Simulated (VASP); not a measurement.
# ZrZn (Pm-3m) in VASP: single point with PBEsol

Aim: the single point of ZrZn with PBEsol.

Program: VASP 6.6.1. These are calculated values, not measurements. Logs are shortened: lines on timing, memory, paths and dates and some standing lists are left out, and cuts for length are marked.

### 1 The cell of the first run

It takes space group Pm-3m (No. 221, cubic). Conventional cell: a = 3.292 Å, b = 3.292 Å, c = 3.292 Å, α = 90.00°, β = 90.00°, γ = 90.00°. Zr (site symmetry m-3m) has 8 Zn at 2.85 Å and 6 Zr at 3.29 Å within 3.8 Å. Within 3.8 Å of Zn (site symmetry m-3m) lie 8 Zr at 2.85 Å and 6 Zn at 3.29 Å.

### 2 Single point, PBEsol

Contents of INCAR:

```
PREC = Accurate
ENCUT = 500
EDIFF = 1E-6
ISMEAR = -1
SIGMA = 0.05
LREAL = F
LASPH = T
NELM = 120
ALGO = Normal
ISIF = 2
LWAVE = F
LCHARG = F
GGA = PS
NBANDS = 19
GGA_COMPAT = F
```

Contents of KPOINTS:

```
regular mesh
0
Gamma
  10 10 10
```

Contents of POSCAR:

```
ZrZn
1.0
    3.2922659882      0.0000000000      0.0000000000
    0.0000000000      3.2922659882      0.0000000000
    0.0000000000      0.0000000000      3.2922659882
Zr Zn
1 1
Direct
    0.5000000000      0.5000000000      0.5000000000
    0.0000000000      0.0000000000      0.0000000000
```

Potentials or basis: VASP PAW PBE potentials, release 64 (Zr_sv, Zn).

Launch:

```
> cat potpaw_PBE.64/Zr_sv/POTCAR potpaw_PBE.64/Zn/POTCAR > POTCAR
> mpirun -np 1 vasp_std > vasp.out
```

OUTCAR:

```text
PREC = Accurate
   ENCUT = 500
   EDIFF = 1E-6
   ISMEAR = -1
   LREAL = F
   LASPH = T
   NELM = 120
   ISIF = 2
   GGA = PS

 ion  position               nearest neighbor table
   1  0.500  0.500  0.500-   2 2.85   2 2.85   2 2.85   2 2.85   2 2.85   2 2.85   2 2.85   2 2.85

   2  0.000  0.000  0.000-   1 2.85   1 2.85   1 2.85   1 2.85   1 2.85   1 2.85   1 2.85   1 2.85

  LATTYP: Found a simple cubic cell.
 ALAT       =     3.2922659882

  Lattice vectors:

 A1 = (   3.2922659882,   0.0000000000,   0.0000000000)
 A2 = (   0.0000000000,   3.2922659882,   0.0000000000)
 A3 = (   0.0000000000,   0.0000000000,   3.2922659882)

Analysis of symmetry for initial positions (statically):
=====================================================================
 Subroutine PRICEL returns:
 Original cell was already a primitive cell.

 Routine SETGRP: Setting up the symmetry group for a
 simple cubic supercell.

 Subroutine GETGRP returns: Found 48 space group operations
 (whereof 48 operations were pure point group operations)
 out of a pool of 48 trial point group operations.

The static configuration has the point symmetry O_h .

Analysis of symmetry for dynamics (positions and initial velocities):
=====================================================================
 Subroutine PRICEL returns:
 Original cell was already a primitive cell.

 Routine SETGRP: Setting up the symmetry group for a
 simple cubic supercell.

 Subroutine GETGRP returns: Found 48 space group operations
 (whereof 48 operations were pure point group operations)
 out of a pool of 48 trial point group operations.

The dynamic configuration has the point symmetry O_h .

 Subroutine INISYM returns: Found 48 space group operations
 (whereof 48 operations are pure point group operations),
 and found     1 'primitive' translations

----------------------------------------------------------------------------------------

                                     Primitive cell

  volume of cell :      35.6849

  direct lattice vectors                    reciprocal lattice vectors
[... 77 lines left out ...]
 SYSTEM =  unknown system
   PREC   = accura    normal or accurate (medium, high low for compatibility)
   ISTART =      0    job   : 0-new  1-cont  2-samecut
   ICHARG =      2    charge: 1-file 2-atom 10-const
   ISPIN  =      1    spin polarized calculation?
   LNONCOLLINEAR =      F non collinear calculations
   LSORBIT =      F    spin-orbit coupling
   LASPH  =      T    aspherical Exc in radial PAW
   ENCUT  =  500.0 eV  36.75 Ry    6.06 a.u.   6.00  6.00  6.00*2*pi/ulx,y,z
   NELM   =    120;   NELMIN=  2; NELMDL= -5     # of ELM steps
   EDIFF  = 0.1E-05   stopping-criterion for ELM
   LREAL  =      F    real-space projection
   EDIFFG = 0.1E-04   stopping-criterion for IOM
   NSW    =      0    number of steps for IOM
   IBRION =     -1    ionic relax: 0-MD 1-quasi-New 2-CG
   NFREE  =      0    steps in history (QN), initial steepest desc. (CG)
   ISIF   =      2    stress and relaxation
   ISYM   =      2    0-nonsym 1-usesym 2-fastsym
   POTIM  = 0.5000    time-step for ionic-motion
   TEBEG  =    0.0;   TEEND  =   0.0 temperature during run
   PSTRESS=    0.0 pullay stress
   NELECT =      24.0000    total number of electrons
   NUPDOWN=      -1.0000    fix difference up-down
   EMIN   =  10.00;   EMAX   =-10.00  energy-range for DOS
   EFERMI =   0.00;   METHOD = LEGACY
   ISMEAR =    -1;   SIGMA  =   0.05  broadening in eV -4-tet -1-fermi 0-gaus
   EFERMI_NEDOS =   21; number of points for ismear=-14 and -15
   IALGO  =     38    algorithm
   IMIX   =      4    mixing-type and parameters
     AMIX     =   0.40;   BMIX     =  1.00
     AMIX_MAG =   1.60;   BMIX_MAG =  1.00
  volume/ion in A,a.u.               =      17.84       120.41
  Fermi-wavevector in a.u.,A,eV,Ry     =   1.434334  2.710498 27.991461  2.057314
  Thomas-Fermi vector in A             =   2.553754
   LORBIT       =      0    0 simple, 1 ext, 2 COOP (PROOUT), +10 PAW based schemes
   GGA     = PS    functional components
   LHFCALC =     F    Hartree Fock is set to
   AEXX    =    0.0000 exact exchange contribution
   IVDW    =     0    specifies the selected vdW correction
   LEPSILON=     F    determine dielectric tensor
   LRPA    =     F    only Hartree local field effects (RPA)
 non-spin polarized calculation
  energy-cutoff  :      500.00
  volume of cell :       35.68
 maximum number of plane-waves:       934
   NGX = 13   NGY = 13   NGZ = 13

 number of electron      23.9999965 magnetization

 Free energy of the ion-electron system (eV)
  ---------------------------------------------------
  ext. energy  EPLUGINS =         0.00000000
  ---------------------------------------------------
  free energy    TOTEN  =       -11.26718935 eV

  energy without entropy =      -11.26310646  energy(sigma->0) =      -11.26514790

 E-fermi :   7.0124     XC(G=0): -11.7862

 val. band max:        6.9032370246   @ k =   0.5000   0.2000   0.0000
 cond. band min:       7.0665168494   @ k =   0.5000   0.2000   0.1000
 fundamental gap:      0.1632798249
 Fermi energy:         7.0123517407

 k-point     1 :       0.0000    0.0000    0.0000
  band No.  band energies     occupation
      1     -41.6831      2.00000
      2     -19.5609      2.00000
      3     -19.5609      2.00000
      4     -19.5609      2.00000
      5      -1.0212      2.00000
      6      -0.3599      2.00000
[... 505 lines left out ...]
      6      -0.1414      2.00000
[... 11 lines left out ...]
     18      15.8063      0.00000
     19      17.9677      0.00000

 [... further k-points ...]

------------------------ aborting loop because EDIFF is reached ----------------------------------------

  FORCE on cell =-STRESS in cart. coord.  units (eV):
  Direction    XX          YY          ZZ          XY          YZ          ZX
  --------------------------------------------------------------------------------------
  -------------------------------------------------------------------------------------
  Total        0.0645192      0.0645192      0.0645192     -0.0000000     -0.0000000      0.0000000
  in kB        2.8967769      2.8967769      2.8967769     -0.0000000     -0.0000000      0.0000000
  external PRESSURE =       2.8967769 kB  Pullay stress =       0.0000000 kB

 VOLUME and BASIS-vectors are now :
 -----------------------------------------------------------------------------
  energy-cutoff  :      500.00
  volume of cell :       35.68
      direct lattice vectors                 reciprocal lattice vectors
     3.292265988  0.000000000  0.000000000     0.303742165  0.000000000  0.000000000
     0.000000000  3.292265988  0.000000000     0.000000000  0.303742165  0.000000000
     0.000000000  0.000000000  3.292265988     0.000000000  0.000000000  0.303742165

 POSITION                                       TOTAL-FORCE (eV/Angst)
 -----------------------------------------------------------------------------------
      1.64613      1.64613      1.64613         0.000000      0.000000      0.000000
      0.00000      0.00000      0.00000         0.000000      0.000000      0.000000
 -----------------------------------------------------------------------------------
    total drift:                                0.000000      0.000000     -0.000000

  FREE ENERGIE OF THE ION-ELECTRON SYSTEM (eV)
  ---------------------------------------------------
  free  energy   TOTEN  =       -11.2671893478 eV

  energy  without entropy=      -11.2631064578  energy(sigma->0) =      -11.26514790
```

OSZICAR:

```text
N       E                     dE             d eps       ncg     rms          rms(c)
DAV:   1     0.183090681203E+03    0.18309E+03   -0.12498E+04  2168   0.159E+03
DAV:   2     0.162736689472E+01   -0.18146E+03   -0.17638E+03  2184   0.360E+02
DAV:   3    -0.114533868755E+02   -0.13081E+02   -0.12921E+02  3286   0.913E+01
DAV:   4    -0.119865741940E+02   -0.53319E+00   -0.53006E+00  2773   0.120E+01
DAV:   5    -0.119961549853E+02   -0.95808E-02   -0.95779E-02  2701   0.159E+00    0.122E+01
DAV:   6    -0.113502894205E+02    0.64587E+00   -0.16587E+00  2628   0.201E+01    0.521E+00
DAV:   7    -0.112768294990E+02    0.73460E-01   -0.37117E-01  2927   0.607E+00    0.121E+00
DAV:   8    -0.112687701591E+02    0.80593E-02   -0.36886E-02  2474   0.279E+00    0.728E-01
DAV:   9    -0.112672686049E+02    0.15016E-02   -0.88998E-03  2580   0.948E-01    0.551E-02
DAV:  10    -0.112671814656E+02    0.87139E-04   -0.67040E-04  2620   0.230E-01    0.452E-02
DAV:  11    -0.112671891521E+02   -0.76865E-05   -0.27049E-05  2766   0.736E-02    0.676E-03
DAV:  12    -0.112671893478E+02   -0.19566E-06   -0.27818E-06  2430   0.230E-02
   1 F= -.11267189E+02 E0= -.11265148E+02  d E =-.408289E-02
```

stdout:

```text
POSCAR found type information on POSCAR ZrZn
 POSCAR found :  2 types and       2 ions
 scaLAPACK will be used
 -----------------------------------------------------------------------------
|                                                                             |
|                                                                             |
|     You enforced a specific xc type in the INCAR file but a different       |
|     I HOPE YOU KNOW WHAT YOU ARE DOING!                                     |
|                                                                             |
 -----------------------------------------------------------------------------

 LDA part: xc-table for (Slater+PW92), standard interpolation
 POSCAR, INCAR and KPOINTS ok, starting setup
 FFT: planning ... GRIDC
 FFT: planning ... GRID_SOFT
 FFT: planning ... GRID
 WAVECAR not read
 entering main loop
```

Run time: 49 s. Hardware: 1 thread of Intel Xeon 8481C, shared host; peak memory 0.16 GiB.

What came out:

```
Free energy            : -11.2672 eV
Pressure               : 0.3 GPa
Band gap on the k mesh : zero (bands 12 and 13 overlap by 0.31 eV)
```

Levels at points of the mesh, in eV from the Fermi level:
```
           k point  band 9  band 10  band 11  band 12  band 13  band 14  band 15  band 16
(0.00, 0.00, 0.00)   -7.00    -7.00    -0.92    -0.92     3.63     3.63     3.63     5.64
(0.50, 0.00, 0.00)   -6.96    -4.24    -4.16    -0.64     0.72     0.72     3.69     5.34
(0.50, 0.50, 0.00)   -6.77    -4.45    -0.40    -0.23    -0.23     2.16     2.16     5.04
(0.50, 0.50, 0.50)   -6.76    -2.83    -2.83    -2.83     0.48     5.19     5.19     6.06
```

Caveat: the PAW data sets were made with another functional, which shifts forces and pressure a little.

The gap in the log of VASP goes by the Fermi energy; the results here count the filled bands.